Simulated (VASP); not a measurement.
# TiGa3 (I4/mmm) in VASP: notebook

TiGa3 is run at these levels: r2SCAN; tasks: single point.

All numbers are computed with VASP 6.6.1; they aren't measurements. Logs are shortened: lines on timing, memory, paths and dates and some standing lists are left out, and cuts for length are marked.

## 1. The cell of the first run

Symmetry: I4/mmm, No. 139, tetragonal system. The conventional cell has a = 3.789 Å, b = 3.789 Å, c = 8.791 Å, α = 90.00°, β = 90.00°, γ = 90.00°. Ti (site symmetry 4/mmm) has 12 Ga at 2.68 to 2.90 Å within 3.5 Å. Within 3.5 Å of Ga (site symmetry 4/mmm) lie 4 Ti at 2.68 Å and 8 Ga at 2.90 Å. Ga (site symmetry -4m2) has 8 Ga at 2.68 to 2.90 Å and 4 Ti at 2.90 Å within 3.5 Å.

## 2. Single point, r2SCAN

POSCAR reads:

```
TiGa3
1.0
   -1.8944961400      1.8944961400      4.3956323300
    1.8944961400     -1.8944961400      4.3956323300
    1.8944961400      1.8944961400     -4.3956323300
Ti Ga
1 3
Direct
    0.0000000000      0.0000000000      0.0000000000
    0.5000000000      0.5000000000      0.0000000000
    0.7500000000      0.2500000000      0.5000000000
    0.2500000000      0.7500000000      0.5000000000
```

INCAR.step1 reads:

```
PREC     = Accurate       # precision mode
ENCUT    = 520            # plane-wave cutoff, eV
ISMEAR   = -1             # smearing method
SIGMA    = 0.1            # smearing width, eV
LREAL    = False          # projectors in reciprocal space
LASPH    = True           # aspherical terms in the spheres
NELM     = 100            # most SCF steps
NBANDS   = 34             # bands
GGA      = PE             # functional
ALGO     = Normal         # electronic algorithm
EDIFF    = 1E-4           # SCF threshold, eV
LWAVE    = True           # write WAVECAR
LCHARG   = False          # write CHGCAR
```

INCAR.step2 reads:

```
PREC     = Accurate       # precision mode
ENCUT    = 520            # plane-wave cutoff, eV
EDIFF    = 1E-6           # SCF threshold, eV
ISMEAR   = -1             # smearing method
SIGMA    = 0.1            # smearing width, eV
LREAL    = False          # projectors in reciprocal space
LASPH    = True           # aspherical terms in the spheres
NELM     = 100            # most SCF steps
ALGO     = Normal         # electronic algorithm
ISIF     = 2              # what is computed and relaxed
LWAVE    = False          # write WAVECAR
LCHARG   = False          # write CHGCAR
METAGGA  = R2SCAN         # meta-GGA
LMIXTAU  = True         
NBANDS   = 34             # bands
ISTART   = 1
```

KPOINTS reads:

```
Automatic mesh
0
Gamma
  11 11 11
```

Potentials or basis: VASP PAW PBE potentials, release 64 (Ti_sv, Ga_d).

Run with:

```console
$ cat potpaw_PBE.64/Ti_sv/POTCAR potpaw_PBE.64/Ga_d/POTCAR > POTCAR
$ cp INCAR.step1 INCAR
$ mpirun -np 1 vasp_std > vasp.out
$ cp INCAR.step2 INCAR
$ mpirun -np 1 vasp_std > vasp.out
```

OUTCAR:

```text
PREC = Accurate
   ENCUT = 520
   EDIFF = 1E-6
   ISMEAR = -1
   LREAL = False
   LASPH = True
   NELM = 100
   ISIF = 2
   METAGGA = R2SCAN
   ISTART = 1

 ion  position               nearest neighbor table
   1  0.000  0.000  0.000-   2 2.68   2 2.68   2 2.68   2 2.68   4 2.90   3 2.90   4 2.90   4 2.90
                             3 2.90   3 2.90   4 2.90   3 2.90
   2  0.500  0.500  0.000-   1 2.68   1 2.68   1 2.68   1 2.68   4 2.90   3 2.90   4 2.90   3 2.90
                             4 2.90   4 2.90   3 2.90   3 2.90
   3  0.750  0.250  0.500-   4 2.68   4 2.68   4 2.68   4 2.68   2 2.90   1 2.90   2 2.90   1 2.90
                             2 2.90   2 2.90   1 2.90   1 2.90
   4  0.250  0.750  0.500-   3 2.68   3 2.68   3 2.68   3 2.68   2 2.90   1 2.90   2 2.90   2 2.90
                             1 2.90   1 2.90   2 2.90   1 2.90

  LATTYP: Found a body centered tetragonal cell.
 ALAT       =     3.7889922800
 C/A-ratio  =     2.3202118163

  Lattice vectors:

 A1 = (  -1.8944961400,   1.8944961400,   4.3956323300)
 A2 = (   1.8944961400,  -1.8944961400,   4.3956323300)
 A3 = (   1.8944961400,   1.8944961400,  -4.3956323300)

Analysis of symmetry for initial positions (statically):
=====================================================================
 Subroutine PRICEL returns:
 Original cell was already a primitive cell.

 Routine SETGRP: Setting up the symmetry group for a
 body centered tetragonal supercell.

 Subroutine GETGRP returns: Found 16 space group operations
 (whereof 16 operations were pure point group operations)
 out of a pool of 16 trial point group operations.

The static configuration has the point symmetry D_4h.

Analysis of symmetry for dynamics (positions and initial velocities):
=====================================================================
 Subroutine PRICEL returns:
 Original cell was already a primitive cell.

 Routine SETGRP: Setting up the symmetry group for a
 body centered tetragonal supercell.

 Subroutine GETGRP returns: Found 16 space group operations
 (whereof 16 operations were pure point group operations)
 out of a pool of 16 trial point group operations.

The dynamic configuration has the point symmetry D_4h.

 Subroutine INISYM returns: Found 16 space group operations
 (whereof 16 operations are pure point group operations),
 and found     1 'primitive' translations

----------------------------------------------------------------------------------------

                                     Primitive cell

  volume of cell :      63.1057

  direct lattice vectors                    reciprocal lattice vectors
    -1.894496140  1.894496140  4.395632330     0.000000000  0.263922417  0.113749277
     1.894496140 -1.894496140  4.395632330     0.263922417  0.000000000  0.113749277
     1.894496140  1.894496140 -4.395632330     0.263922417  0.263922417  0.000000000

  length of vectors
     5.147797085  5.147797085  5.147797085     0.287391615  0.287391615  0.373242661

  position of ions in fractional coordinates (direct lattice)
     0.000000000  0.000000000  0.000000000
     0.500000000  0.500000000  0.000000000
     0.750000000  0.250000000  0.500000000
     0.250000000  0.750000000  0.500000000

  ion indices of the primitive-cell ions
   primitive index   ion index
                 1           1
                 2           2
                 3           3
                 4           4

----------------------------------------------------------------------------------------

 KPOINTS: Automatic mesh

Automatic generation of k-mesh.
 Grid dimensions read from file:
 generate k-points for:   11   11   11

 Generating k-lattice:

  Cartesian coordinates                     Fractional coordinates (reciprocal lattice)
     0.000000000  0.023992947  0.010340843     0.090909091  0.000000000  0.000000000
     0.023992947  0.000000000  0.010340843     0.000000000  0.090909091  0.000000000
     0.023992947  0.023992947  0.000000000     0.000000000  0.000000000  0.090909091

  Length of vectors
     0.026126510  0.026126510  0.033931151

  Shift w.r.t. Gamma in fractional coordinates (k-lattice)
     0.000000000  0.000000000  0.000000000

 Subroutine IBZKPT returns following result:
 ===========================================

 Found    126 irreducible k-points:

 Following reciprocal coordinates:
            Coordinates               Weight
  0.000000  0.000000  0.000000      1.000000
  0.090909  0.000000  0.000000      8.000000
  0.181818  0.000000  0.000000      8.000000
  0.272727  0.000000  0.000000      8.000000
  0.363636  0.000000 -0.000000      8.000000
  0.454545  0.000000  0.000000      8.000000
[... 16 lines left out ...]
 -0.272727  0.181818  0.000000     16.000000
 -0.181818  0.181818  0.000000      4.000000
 [... further k-points ...]
   k-points           NKPTS =    126   k-points in BZ     NKDIM =    126   number of bands    NBANDS=     34
   number of dos      NEDOS =    301   number of ions     NIONS =      4
   total plane-waves  NPLWV =  64000
   dimension x,y,z NGX =    40 NGY =   40 NGZ =   40
   dimension x,y,z NGXF=    80 NGYF=   80 NGZF=   80
   ions per type =               1   3
   NGX,Y,Z   is equivalent  to a cutoff of  12.92, 12.92, 12.92 a.u.
   NGXF,Y,Z  is equivalent  to a cutoff of  25.84, 25.84, 25.84 a.u.
 SYSTEM =  unknown system
   PREC   = accura    normal or accurate (medium, high low for compatibility)
   ISTART =      1    job   : 0-new  1-cont  2-samecut
   ICHARG =      0    charge: 1-file 2-atom 10-const
   ISPIN  =      1    spin polarized calculation?
   LNONCOLLINEAR =      F non collinear calculations
   LSORBIT =      F    spin-orbit coupling
   LASPH  =      T    aspherical Exc in radial PAW
   ENCUT  =  520.0 eV  38.22 Ry    6.18 a.u.   9.57  9.57  9.57*2*pi/ulx,y,z
   NELM   =    100;   NELMIN=  2; NELMDL=  0     # of ELM steps
   EDIFF  = 0.1E-05   stopping-criterion for ELM
   LREAL  =      F    real-space projection
   EDIFFG = 0.1E-04   stopping-criterion for IOM
   NSW    =      0    number of steps for IOM
   IBRION =     -1    ionic relax: 0-MD 1-quasi-New 2-CG
   NFREE  =      0    steps in history (QN), initial steepest desc. (CG)
   ISIF   =      2    stress and relaxation
   ISYM   =      2    0-nonsym 1-usesym 2-fastsym
   POTIM  = 0.5000    time-step for ionic-motion
   TEBEG  =    0.0;   TEEND  =   0.0 temperature during run
   PSTRESS=    0.0 pullay stress
   NELECT =      51.0000    total number of electrons
   NUPDOWN=      -1.0000    fix difference up-down
   EMIN   =  10.00;   EMAX   =-10.00  energy-range for DOS
   EFERMI =   0.00;   METHOD = LEGACY
   ISMEAR =    -1;   SIGMA  =   0.10  broadening in eV -4-tet -1-fermi 0-gaus
   EFERMI_NEDOS =   21; number of points for ismear=-14 and -15
   IALGO  =     38    algorithm
   IMIX   =      4    mixing-type and parameters
     AMIX     =   0.40;   BMIX     =  1.00
     AMIX_MAG =   1.60;   BMIX_MAG =  1.00
  volume/ion in A,a.u.               =      15.78       106.46
  Fermi-wavevector in a.u.,A,eV,Ry     =   1.524902  2.881647 31.637986  2.325326
  Thomas-Fermi vector in A             =   2.633146
   LORBIT       =      0    0 simple, 1 ext, 2 COOP (PROOUT), +10 PAW based schemes
   METAGGA = R2SCAN    functional components
   LHFCALC =     F    Hartree Fock is set to
   AEXX    =    0.0000 exact exchange contribution
   IVDW    =     0    specifies the selected vdW correction
   LEPSILON=     F    determine dielectric tensor
   LRPA    =     F    only Hartree local field effects (RPA)
 non-spin polarized calculation
  energy-cutoff  :      520.00
  volume of cell :       63.11
 maximum number of plane-waves:      1712
   NGX = 19   NGY = 19   NGZ = 19

 number of electron      50.9999979 magnetization

 Free energy of the ion-electron system (eV)
  ---------------------------------------------------
  ext. energy  EPLUGINS =         0.00000000
  ---------------------------------------------------
  free energy    TOTEN  =       -48.89962440 eV

  energy without entropy =      -48.85349436  energy(sigma->0) =      -48.87655938

 E-fermi :   7.5798     XC(G=0): -13.1743

 val. band max:        7.5678929539   @ k =  -0.4545  -0.4545   0.2727
 cond. band min:       7.6134086345   @ k =   0.3636   0.0909  -0.0000
 fundamental gap:      0.0455156806
 Fermi energy:         7.5797640252

 k-point     1 :       0.0000    0.0000    0.0000
  band No.  band energies     occupation
      1     -51.6365      2.00000
      2     -26.8981      2.00000
      3     -26.8980      2.00000
      4     -26.8276      2.00000
      5      -8.0298      2.00000
      6      -7.8976      2.00000
[... 26 lines left out ...]
     33      11.6329      0.00000
     34      14.5014      0.00000

 k-point     2 :       0.0909    0.0000    0.0000
  band No.  band energies     occupation
      1     -51.6364      2.00000
      2     -26.9007      2.00000
      3     -26.8980      2.00000
      4     -26.8275      2.00000
      5      -8.0169      2.00000
      6      -7.8895      2.00000
[... 26 lines left out ...]
     33      12.6335      0.00000
     34      14.4306      0.00000

 k-point     3 :       0.1818    0.0000    0.0000
  band No.  band energies     occupation
      1     -51.6360      2.00000
      2     -26.9078      2.00000
      3     -26.8976      2.00000
      4     -26.8271      2.00000
      5      -7.9790      2.00000
      6      -7.8668      2.00000
[... 26 lines left out ...]
     33      13.7559      0.00000
     34      14.4843      0.00000
[... 704 lines left out ...]
 k-point    23 :      -0.2727    0.1818    0.0000
  band No.  band energies     occupation
      1     -51.6351      2.00000
      2     -26.9161      2.00000
      3     -26.9061      2.00000
      4     -26.8255      2.00000
      5      -7.9250      2.00000
      6      -7.8010      2.00000
[... 26 lines left out ...]
     33      14.0349      0.00000
     34      15.7284      0.00000

 k-point    24 :      -0.1818    0.1818    0.0000
  band No.  band energies     occupation
      1     -51.6356      2.00000
      2     -26.9080      2.00000
      3     -26.9060      2.00000
      4     -26.8262      2.00000
      5      -7.9579      2.00000
      6      -7.8212      2.00000
[... 26 lines left out ...]
     33      13.0621      0.00000
     34      15.2943      0.00000

 [... further k-points ...]
[... 5 lines left out ...]
  --------------------------------------------------------------------------------------
  -------------------------------------------------------------------------------------
  Total       -0.8059718     -0.8059718     -0.7775304     -0.0000000      0.0000000      0.0000000
  in kB      -20.4626384    -20.4626384    -19.7405463     -0.0000000      0.0000000      0.0000000
  external PRESSURE =     -20.2219411 kB  Pullay stress =       0.0000000 kB

 VOLUME and BASIS-vectors are now :
 -----------------------------------------------------------------------------
  energy-cutoff  :      520.00
  volume of cell :       63.11
      direct lattice vectors                 reciprocal lattice vectors
    -1.894496140  1.894496140  4.395632330     0.000000000  0.263922417  0.113749277
     1.894496140 -1.894496140  4.395632330     0.263922417  0.000000000  0.113749277
     1.894496140  1.894496140 -4.395632330     0.263922417  0.263922417  0.000000000

 POSITION                                       TOTAL-FORCE (eV/Angst)
 -----------------------------------------------------------------------------------
      0.00000      0.00000      0.00000         0.000000      0.000000      0.000000
      0.00000      0.00000      4.39563         0.000000      0.000000      0.000000
      0.00000      1.89450      2.19782        -0.000000     -0.000000     -0.000000
      1.89450      0.00000      2.19782         0.000000     -0.000000     -0.000000
 -----------------------------------------------------------------------------------
    total drift:                               -0.000000     -0.000000      0.000000

  FREE ENERGIE OF THE ION-ELECTRON SYSTEM (eV)
  ---------------------------------------------------
  free  energy   TOTEN  =       -48.8996243954 eV

  energy  without entropy=      -48.8534943603  energy(sigma->0) =      -48.87655938
```

It took 12 min on 1 thread of Intel Xeon 6975P-C (Granite Rapids), shared host; peak memory 0.41 GiB.

Results:

```
Free energy            : -48.8996 eV
Pressure               : -2.0 GPa
Band gap on the k mesh : zero (an odd number of electrons rules out a gap without spin polarisation)
```

Levels at points of the mesh, in eV from the Fermi level:
```
           k point  band 24  band 25  band 26  band 27  band 28  band 29
(0.00, 0.00, 0.00)    -1.35    -1.17     0.65     1.11     2.09     2.09
```

Caveat: the PAW data sets were made with another functional, which shifts forces and pressure a little.

## 3. Single point, r2SCAN

This run uses another cell than the first one, of 16.09 Å³/atom.

POSCAR reads:

```
TiGa3
1.0
   -1.9067984100      1.9067984100      4.4241761900
    1.9067984100     -1.9067984100      4.4241761900
    1.9067984100      1.9067984100     -4.4241761900
Ti Ga
1 3
Direct
    0.0000000000      0.0000000000      0.0000000000
    0.5000000000      0.5000000000      0.0000000000
    0.7500000000      0.2500000000      0.5000000000
    0.2500000000      0.7500000000      0.5000000000
```

INCAR.step1 reads:

```
SYSTEM = TiGa3
PREC     = Accurate       ! precision mode
ENCUT    = 520            ! plane-wave cutoff, eV
ISMEAR   = -1             ! smearing method
SIGMA    = 0.1            ! smearing width, eV
LREAL    = .False.        ! projectors in reciprocal space
LASPH    = .True.         ! aspherical terms in the spheres
NELM     = 100            ! most SCF steps
NBANDS   = 34             ! bands
GGA      = PE             ! functional
ALGO     = Normal         ! electronic algorithm
EDIFF    = 1E-4           ! SCF threshold, eV
LWAVE    = .True.         ! write WAVECAR
LCHARG   = .False.        ! write CHGCAR
```

INCAR.step2 reads:

```
SYSTEM = TiGa3
PREC     = Accurate       ! precision mode
ENCUT    = 520            ! plane-wave cutoff, eV
EDIFF    = 1E-6           ! SCF threshold, eV
ISMEAR   = -1             ! smearing method
SIGMA    = 0.1            ! smearing width, eV
LREAL    = .False.        ! projectors in reciprocal space
LASPH    = .True.         ! aspherical terms in the spheres
NELM     = 100            ! most SCF steps
ALGO     = Normal         ! electronic algorithm
ISIF     = 2              ! what is computed and relaxed
LWAVE    = .False.        ! write WAVECAR
LCHARG   = .False.        ! write CHGCAR
METAGGA  = R2SCAN         ! meta-GGA
LMIXTAU  = .True.       
NBANDS   = 34             ! bands
ISTART   = 1
```

KPOINTS reads:

```
regular mesh
0
Gamma
  11 11 11
  0 0 0
```

Potentials or basis: VASP PAW PBE potentials, release 64 (Ti_sv, Ga_d).

Run with:

```console
$ cat potpaw_PBE.64/Ti_sv/POTCAR potpaw_PBE.64/Ga_d/POTCAR > POTCAR
$ cp INCAR.step1 INCAR
$ mpirun -np 1 vasp_std > vasp.out
$ cp INCAR.step2 INCAR
$ mpirun -np 1 vasp_std > vasp.out
```

Run time: 12 min. Hardware: 1 thread of Intel Xeon 6975P-C (Granite Rapids), shared host; peak memory 0.42 GiB.

Results (log left out):

* Free energy: -48.8762 eV
* Pressure: -3.9 GPa
* Band gap on the k mesh: zero (an odd number of electrons rules out a gap without spin polarisation)

Stress tensor (GPa, compression positive):
```
-4.04  0.00  0.00
 0.00 -4.04  0.00
 0.00  0.00 -3.74
```

Levels at points of the mesh, in eV from the Fermi level:
```csv
k point,band 24,band 25,band 26,band 27,band 28,band 29
"(0.00, 0.00, 0.00)",-1.32,-1.14,0.53,1.07,2.05,2.05
```

Caveat: the cell stands under tension; the PAW data sets were made with another functional, which shifts forces and pressure a little.

The gap in the log of VASP goes by the Fermi energy; the results here count the filled bands.